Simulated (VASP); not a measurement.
# P2W (P1) in VASP: further runs

P2W is run at these levels: PBEsol; tasks: single point.

Program: VASP 6.6.1. These are calculated values, not measurements. Logs are shortened: lines on timing, memory, paths and dates and some standing lists are left out, and cuts for length are marked.

## (1) The cell of the first run

The typed cell holds 12 atoms: a = 9.024 Å, b = 4.512 Å, c = 7.450 Å, α = 117.24°, β = 117.24°, γ = 40.83°.

## (2) Single point, PBEsol

Contents of INCAR:

```
PREC = Accurate
ENCUT = 520
EDIFF = 1E-7
ISMEAR = 0
SIGMA = 0.05
LREAL = False
LASPH = True
NELM = 60
ALGO = Normal
ISIF = 2
LWAVE = False
LCHARG = True
GGA = PS
LELF = True
LVHAR = True
NBANDS = 60
```

Contents of KPOINTS:

```
regular mesh
0
Gamma
  3 5 2
```

Contents of POSCAR:

```
P2W
1.0
    8.4576647133     -3.1475966984      0.0029660317
    4.2288323566      1.5737983492      0.0014830159
   -3.6408338081      0.0000000000      6.4995970625
P W
8 4
Direct
    0.0513540457      0.1595196900      0.0155402113
    0.4426188660      0.8467918916      0.9742630676
    0.2995959467      0.6156488938      0.4033979871
    0.1867770173      0.4198992351      0.6094979824
    0.5589140796      0.1668359303      0.0245493407
    0.9409594682      0.8526981338      0.9835810525
    0.8094477756      0.5819653748      0.4014212055
    0.6809807546      0.4353434321      0.6035299620
    0.4237429465      0.8389428671      0.2916105385
    0.0838421059      0.1393451301      0.7088561993
    0.9279985830      0.8239875692      0.2937187524
    0.5687250182      0.1692834343      0.7008990019
```

Potentials or basis: VASP PAW PBE potentials, release 64 (P, W_sv).

The run is started by

```bash
$ cat potpaw_PBE.64/P/POTCAR potpaw_PBE.64/W_sv/POTCAR > POTCAR
$ mpirun -np 1 vasp_std > vasp.out
```

OUTCAR:

```text
PREC = Accurate
   ENCUT = 520
   EDIFF = 1E-7
   ISMEAR = 0
   LREAL = False
   LASPH = True
   NELM = 60
   ISIF = 2
   GGA = PS

 ion  position               nearest neighbor table
   1  0.051  0.160  0.016-   6 2.13  10 2.39  11 2.43   6 2.57   9 2.58   2 2.76
   2  0.443  0.847  0.974-   5 2.18  12 2.44   9 2.46  10 2.49   5 2.54   1 2.76
   3  0.300  0.616  0.403-  11 2.49   9 2.51   9 2.54  12 2.57  10 2.59   8 2.63   4 2.70   4 2.86

   4  0.187  0.420  0.609-  10 2.41  10 2.51  12 2.51  11 2.60   7 2.64   3 2.70   9 2.74   3 2.86

   5  0.559  0.167  0.025-   2 2.18   9 2.40  12 2.46  11 2.54   2 2.54   6 2.68
   6  0.941  0.853  0.984-   1 2.13  11 2.43  10 2.51   1 2.57  12 2.60   5 2.68
   7  0.809  0.582  0.401-  11 2.49   9 2.51  11 2.52  10 2.62   4 2.64  12 2.65   8 2.78   8 2.82

   8  0.681  0.435  0.604-  12 2.43  12 2.51  10 2.57   9 2.58   3 2.63  11 2.74   7 2.78   7 2.82

   9  0.424  0.839  0.292-   5 2.40   2 2.46   7 2.51   3 2.51   3 2.54   8 2.58   1 2.58   4 2.74
                            12 2.89  11 3.11  11 3.18
  10  0.084  0.139  0.709-   1 2.39   4 2.41   2 2.49   4 2.51   6 2.51   8 2.57   3 2.59   7 2.62
                            11 2.93  12 3.05  12 3.24
  11  0.928  0.824  0.294-   1 2.43   6 2.43   3 2.49   7 2.49   7 2.52   5 2.54   4 2.60   8 2.74
                            10 2.93   9 3.11   9 3.18
  12  0.569  0.169  0.701-   8 2.43   2 2.44   5 2.46   4 2.51   8 2.51   3 2.57   6 2.60   7 2.65
                             9 2.89  10 3.05  10 3.24

  LATTYP: Found a triclinic cell.
 ALAT       =     4.5121908807
 B/A-ratio  =     2.0000000000
 C/A-ratio  =     1.4881146888
 COS(alpha) =     0.0006385691
 COS(beta)  =     0.1641382224
 COS(gamma) =     0.7566937643

  Lattice vectors:

 A1 = (  -4.2288323566,  -1.5737983492,  -0.0014830159)
 A2 = (  -8.4576647133,   3.1475966984,  -0.0029660317)
 A3 = (  -0.5879985485,  -1.5737983492,  -6.5010800784)

Analysis of symmetry for initial positions (statically):
=====================================================================
 Subroutine PRICEL returns:
 Original cell was already a primitive cell.

 Routine SETGRP: Setting up the symmetry group for a
 triclinic supercell.

 Subroutine GETGRP returns: Found  1 space group operations
 (whereof  1 operations were pure point group operations)
 out of a pool of  2 trial point group operations.

The static configuration has the point symmetry C_1 .

Analysis of symmetry for dynamics (positions and initial velocities):
=====================================================================
 Subroutine PRICEL returns:
 Original cell was already a primitive cell.

 Routine SETGRP: Setting up the symmetry group for a
 triclinic supercell.

 Subroutine GETGRP returns: Found  1 space group operations
 (whereof  1 operations were pure point group operations)
 out of a pool of  2 trial point group operations.

The dynamic configuration has the point symmetry C_1 .

 Subroutine INISYM returns: Found  1 space group operations
 (whereof  1 operations are pure point group operations),
 and found     1 'primitive' translations

----------------------------------------------------------------------------------------

                                     Primitive cell

  volume of cell :     173.0618

  direct lattice vectors                    reciprocal lattice vectors
     8.457664713 -3.147596698  0.002966032     0.059106363 -0.158851355  0.033109198
     4.228832357  1.573798349  0.001483016     0.118212725  0.317702710  0.066218395
    -3.640833808  0.000000000  6.499597063    -0.000053945 -0.000000000  0.153825473

  length of vectors
     9.024381761  4.512190881  7.449861260     0.172694916  0.345389832  0.153825483

  position of ions in fractional coordinates (direct lattice)
     0.051354046  0.159519690  0.015540211
     0.442618866  0.846791892  0.974263068
     0.299595947  0.615648894  0.403397987
     0.186777017  0.419899235  0.609497982
     0.558914080  0.166835930  0.024549341
     0.940959468  0.852698134  0.983581052
     0.809447776  0.581965375  0.401421206
     0.680980755  0.435343432  0.603529962
     0.423742946  0.838942867  0.291610539
     0.083842106  0.139345130  0.708856199
     0.927998583  0.823987569  0.293718752
     0.568725018  0.169283434  0.700899002

  ion indices of the primitive-cell ions
   primitive index   ion index
                 1           1
                 2           2
                 3           3
                 4           4
                 5           5
                 6           6
                 7           7
                 8           8
                 9           9
                10          10
                11          11
                12          12

----------------------------------------------------------------------------------------

 KPOINTS: regular mesh

Automatic generation of k-mesh.
 Grid dimensions read from file:
 generate k-points for:    3    5    2

 Generating k-lattice:

  Cartesian coordinates                     Fractional coordinates (reciprocal lattice)
     0.019702121 -0.052950452  0.011036399     0.333333333  0.000000000  0.000000000
     0.023642545  0.063540542  0.013243679     0.000000000  0.200000000 -0.000000000
    -0.000026973 -0.000000000  0.076912737     0.000000000  0.000000000  0.500000000

  Length of vectors
     0.057564972  0.069077966  0.076912741

  Shift w.r.t. Gamma in fractional coordinates (k-lattice)
     0.000000000  0.000000000  0.000000000

 Subroutine IBZKPT returns following result:
 ===========================================

 Found     16 irreducible k-points:

 Following reciprocal coordinates:
            Coordinates               Weight
  0.000000  0.000000  0.000000      1.000000
  0.333333  0.000000  0.000000      2.000000
  0.000000  0.200000  0.000000      2.000000
  0.333333  0.200000  0.000000      2.000000
 -0.333333  0.200000  0.000000      2.000000
  0.000000  0.400000  0.000000      2.000000
[... 8 lines left out ...]
  0.333333  0.400000  0.500000      2.000000
 -0.333333  0.400000  0.500000      2.000000
   k-points           NKPTS =     16   k-points in BZ     NKDIM =     16   number of bands    NBANDS=     60
   number of dos      NEDOS =    301   number of ions     NIONS =     12
   total plane-waves  NPLWV = 141120
   dimension x,y,z NGX =    70 NGY =   36 NGZ =   56
   dimension x,y,z NGXF=   140 NGYF=   72 NGZF=  112
   ions per type =               8   4
   NGX,Y,Z   is equivalent  to a cutoff of  12.90, 13.26, 12.50 a.u.
   NGXF,Y,Z  is equivalent  to a cutoff of  25.79, 26.53, 24.99 a.u.
 SYSTEM =  unknown system
   PREC   = accura    normal or accurate (medium, high low for compatibility)
   ISTART =      0    job   : 0-new  1-cont  2-samecut
   ICHARG =      2    charge: 1-file 2-atom 10-const
   ISPIN  =      1    spin polarized calculation?
   LNONCOLLINEAR =      F non collinear calculations
   LSORBIT =      F    spin-orbit coupling
   LASPH  =      T    aspherical Exc in radial PAW
   ENCUT  =  520.0 eV  38.22 Ry    6.18 a.u.  16.78  8.39 13.85*2*pi/ulx,y,z
   NELM   =     60;   NELMIN=  2; NELMDL= -5     # of ELM steps
   EDIFF  = 0.1E-06   stopping-criterion for ELM
   LREAL  =      F    real-space projection
   EDIFFG = 0.1E-05   stopping-criterion for IOM
   NSW    =      0    number of steps for IOM
   IBRION =     -1    ionic relax: 0-MD 1-quasi-New 2-CG
   NFREE  =      0    steps in history (QN), initial steepest desc. (CG)
   ISIF   =      2    stress and relaxation
   ISYM   =      2    0-nonsym 1-usesym 2-fastsym
   POTIM  = 0.5000    time-step for ionic-motion
   TEBEG  =    0.0;   TEEND  =   0.0 temperature during run
   PSTRESS=    0.0 pullay stress
   NELECT =      96.0000    total number of electrons
   NUPDOWN=      -1.0000    fix difference up-down
   EMIN   =  10.00;   EMAX   =-10.00  energy-range for DOS
   EFERMI =   0.00;   METHOD = LEGACY
   ISMEAR =     0;   SIGMA  =   0.05  broadening in eV -4-tet -1-fermi 0-gaus
   EFERMI_NEDOS =   21; number of points for ismear=-14 and -15
   IALGO  =     38    algorithm
   IMIX   =      4    mixing-type and parameters
     AMIX     =   0.40;   BMIX     =  1.00
     AMIX_MAG =   1.60;   BMIX_MAG =  1.00
  volume/ion in A,a.u.               =      14.42        97.32
  Fermi-wavevector in a.u.,A,eV,Ry     =   1.345132  2.541930 24.618100  1.809379
  Thomas-Fermi vector in A             =   2.473069
   LORBIT       =      0    0 simple, 1 ext, 2 COOP (PROOUT), +10 PAW based schemes
   GGA     = PS    functional components
   LHFCALC =     F    Hartree Fock is set to
   AEXX    =    0.0000 exact exchange contribution
   IVDW    =     0    specifies the selected vdW correction
   LEPSILON=     F    determine dielectric tensor
   LRPA    =     F    only Hartree local field effects (RPA)
 non-spin polarized calculation
 Gauss-broadening in eV      SIGMA  =   0.05
  energy-cutoff  :      520.00
  volume of cell :      173.06
 maximum number of plane-waves:      4680
 NGX is ok and might be reduce to    70
   NGX = 33   NGY = 17   NGZ = 27

 number of electron      96.0000000 magnetization

 Free energy of the ion-electron system (eV)
  ---------------------------------------------------
  ext. energy  EPLUGINS =         0.00000000
  ---------------------------------------------------
  free energy    TOTEN  =      -106.46351280 eV

  energy without entropy =     -106.45905720  energy(sigma->0) =     -106.46128500

 E-fermi :  10.8786     XC(G=0): -12.3702

 val. band max:       10.8547814335   @ k =   0.0000   0.2000   0.0000
 cond. band min:      10.9468979314   @ k =   0.3333   0.4000  -0.0000
 fundamental gap:      0.0921164979
 Fermi energy:        10.8786251648

 k-point     1 :       0.0000    0.0000    0.0000
  band No.  band energies     occupation
      1     -63.3050      2.00000
      2     -63.2987      2.00000
      3     -63.2842      2.00000
      4     -63.2521      2.00000
      5     -27.8086      2.00000
      6     -27.7945      2.00000
[... 997 lines left out ...]
     59      13.7491      0.00000
     60      14.0875      0.00000

------------------------ aborting loop because EDIFF is reached ----------------------------------------

  FORCE on cell =-STRESS in cart. coord.  units (eV):
  Direction    XX          YY          ZZ          XY          YZ          ZX
  --------------------------------------------------------------------------------------
  -------------------------------------------------------------------------------------
  Total        2.0611174      0.1197921     -0.0128207      1.5707183      2.2358703     -0.1423144
  in kB       19.0814787      1.1090149     -0.1186919     14.5414460     20.6993117     -1.3175230
  external PRESSURE =       6.6906006 kB  Pullay stress =       0.0000000 kB

 VOLUME and BASIS-vectors are now :
 -----------------------------------------------------------------------------
  energy-cutoff  :      520.00
  volume of cell :      173.06
      direct lattice vectors                 reciprocal lattice vectors
     8.457664713 -3.147596698  0.002966032     0.059106363 -0.158851355  0.033109198
     4.228832357  1.573798349  0.001483016     0.118212725  0.317702710  0.066218395
    -3.640833808  0.000000000  6.499597063    -0.000053945 -0.000000000  0.153825473

 POSITION                                       TOTAL-FORCE (eV/Angst)
 -----------------------------------------------------------------------------------
      1.05234      0.08941      0.10139         0.414642     -0.807967      0.988755
      3.77733     -0.06051      6.33489        -0.175205      0.470209      0.214557
      3.66865      0.02590      2.62373        -0.594337     -0.497326     -0.262963
      1.13630      0.07294      3.96267         0.225578     -0.678270     -0.593678
      5.34325     -1.49667      0.16147        -0.169816     -0.735276     -0.024253
      7.98318     -1.61979      6.39694        -0.825566      0.283913     -0.929882
      7.84556     -1.63192      2.61234        -0.174479      0.489345     -0.009917
      5.40315     -1.45831      3.92537         0.140840     -0.956344     -0.333282
      6.06992     -0.01345      1.89785         0.061561      0.839839      0.244841
     -1.28245     -0.04460      4.60774         0.574294      1.347444     -0.133151
     10.26382     -1.62417      1.91303         0.135047      0.635585      0.221314
      2.97410     -1.52370      4.55750         0.387441     -0.391151      0.617659
 -----------------------------------------------------------------------------------
    total drift:                               -0.000028     -0.000088     -0.000047

  FREE ENERGIE OF THE ION-ELECTRON SYSTEM (eV)
  ---------------------------------------------------
  free  energy   TOTEN  =      -106.4635128036 eV

  energy  without entropy=     -106.4590571962  energy(sigma->0) =     -106.46128500
```

Run time: 8.5 min. Hardware: 1 thread of Intel Xeon 8259CL, shared host; peak memory 0.43 GiB.

Results:

```yaml
Free_energy: -106.4635 eV
Pressure: 0.7 GPa
Largest_force: 1.471 eV/Å
Band_gap_on_the_k_mesh: zero (bands 48 and 49 overlap by 0.23 eV)
```

Forces in eV/Å, atoms in the order of the input:
```
P    0.415 -0.808  0.989
P   -0.175  0.470  0.215
P   -0.594 -0.497 -0.263
P    0.226 -0.678 -0.594
P   -0.170 -0.735 -0.024
P   -0.826  0.284 -0.930
P   -0.174  0.489 -0.010
P    0.141 -0.956 -0.333
W    0.062  0.840  0.245
W    0.574  1.347 -0.133
W    0.135  0.636  0.221
W    0.387 -0.391  0.618
```

Caveat: the k points lie up to 0.43 Å⁻¹ apart; the atoms stand as in a frame of molecular dynamics; the PAW data sets were made with another functional, which shifts forces and pressure a little; spin-orbit coupling is left out, which moves the levels of the heavy elements.

## (3) Single point, PBEsol

Contents of INCAR:

```
PREC = Accurate ; ENCUT = 520
EDIFF = 1E-6 ; ISMEAR = 0
SIGMA = 0.05 ; LREAL = False
LASPH = True ; NELM = 60
ALGO = Normal ; ISIF = 2
LWAVE = False ; LCHARG = False
GGA = PS ; NBANDS = 60
```

KPOINTS is that of step 2.

Contents of POSCAR:

```
P2W
1.0
    8.4576647133     -3.1475966984      0.0029660317
    4.2288323566      1.5737983492      0.0014830159
   -3.6408338081      0.0000000000      6.4995970625
P W
8 4
Direct
    0.0700414792      0.1327033600      0.0335606118
    0.4395760412      0.8640840783      0.9826008738
    0.2986960308      0.5984245953      0.3940932892
    0.1920993187      0.3932989139      0.5943308365
    0.5717475363      0.1493467429      0.0279692254
    0.9308189265      0.8418998410      0.9674200647
    0.8031371829      0.5800170941      0.4020537996
    0.6948752261      0.4056453406      0.5966830501
    0.4216515783      0.8441603185      0.2908328696
    0.0856255762      0.1349173998      0.7086202272
    0.9281432758      0.8154047888      0.2937340301
    0.5585157938      0.1800989744      0.6973258944
```

Potentials or basis: VASP PAW PBE potentials, release 64 (P, W_sv).

The run is started by

```bash
$ cat potpaw_PBE.64/P/POTCAR potpaw_PBE.64/W_sv/POTCAR > POTCAR
$ mpirun -np 1 vasp_std > vasp.out
```

Run time: 8 min. Hardware: 1 thread of Intel Xeon 8259CL, shared host; peak memory 0.43 GiB.

It converged, with:

* Free energy: -106.6050 eV
* Pressure: 1.7 GPa
* Largest force: 1.761 eV/Å
* Band gap on the k mesh: zero (bands 48 and 49 overlap by 0.34 eV)

Forces in eV/Å, atoms in the order of the input:
```
P   -0.157 -0.189 -1.117
P   -0.378  0.256 -0.779
P    0.142 -0.016  0.223
P   -0.063 -0.117  0.316
P   -0.243 -0.198 -0.454
P   -0.036  0.280  0.251
P    0.497  0.109 -0.103
P   -0.276 -0.128  0.299
W   -0.634  0.207  0.390
W   -0.003  0.271 -0.281
W    0.304  0.672  0.224
W    0.848 -1.148  1.031
```

Stress tensor (GPa, compression positive):
```
0.90 0.07 1.50
0.07 3.10 0.95
1.50 0.95 0.98
```

Levels at points of the mesh, in eV from the Fermi level:
```tsv
k point	band 46	band 47	band 48	band 49	band 50	band 51
(0.00, 0.00, 0.00)	-1.83	-0.32	0.28	0.46	1.09	1.66
(0.00, 0.00, 0.50)	-1.33	-1.03	-0.96	0.82	1.24	1.46
```

Caveat: the k points lie up to 0.43 Å⁻¹ apart; the atoms stand as in a frame of molecular dynamics; the PAW data sets were made with another functional, which shifts forces and pressure a little; spin-orbit coupling is left out, which moves the levels of the heavy elements.

(Part 1 of 2 ends here.)
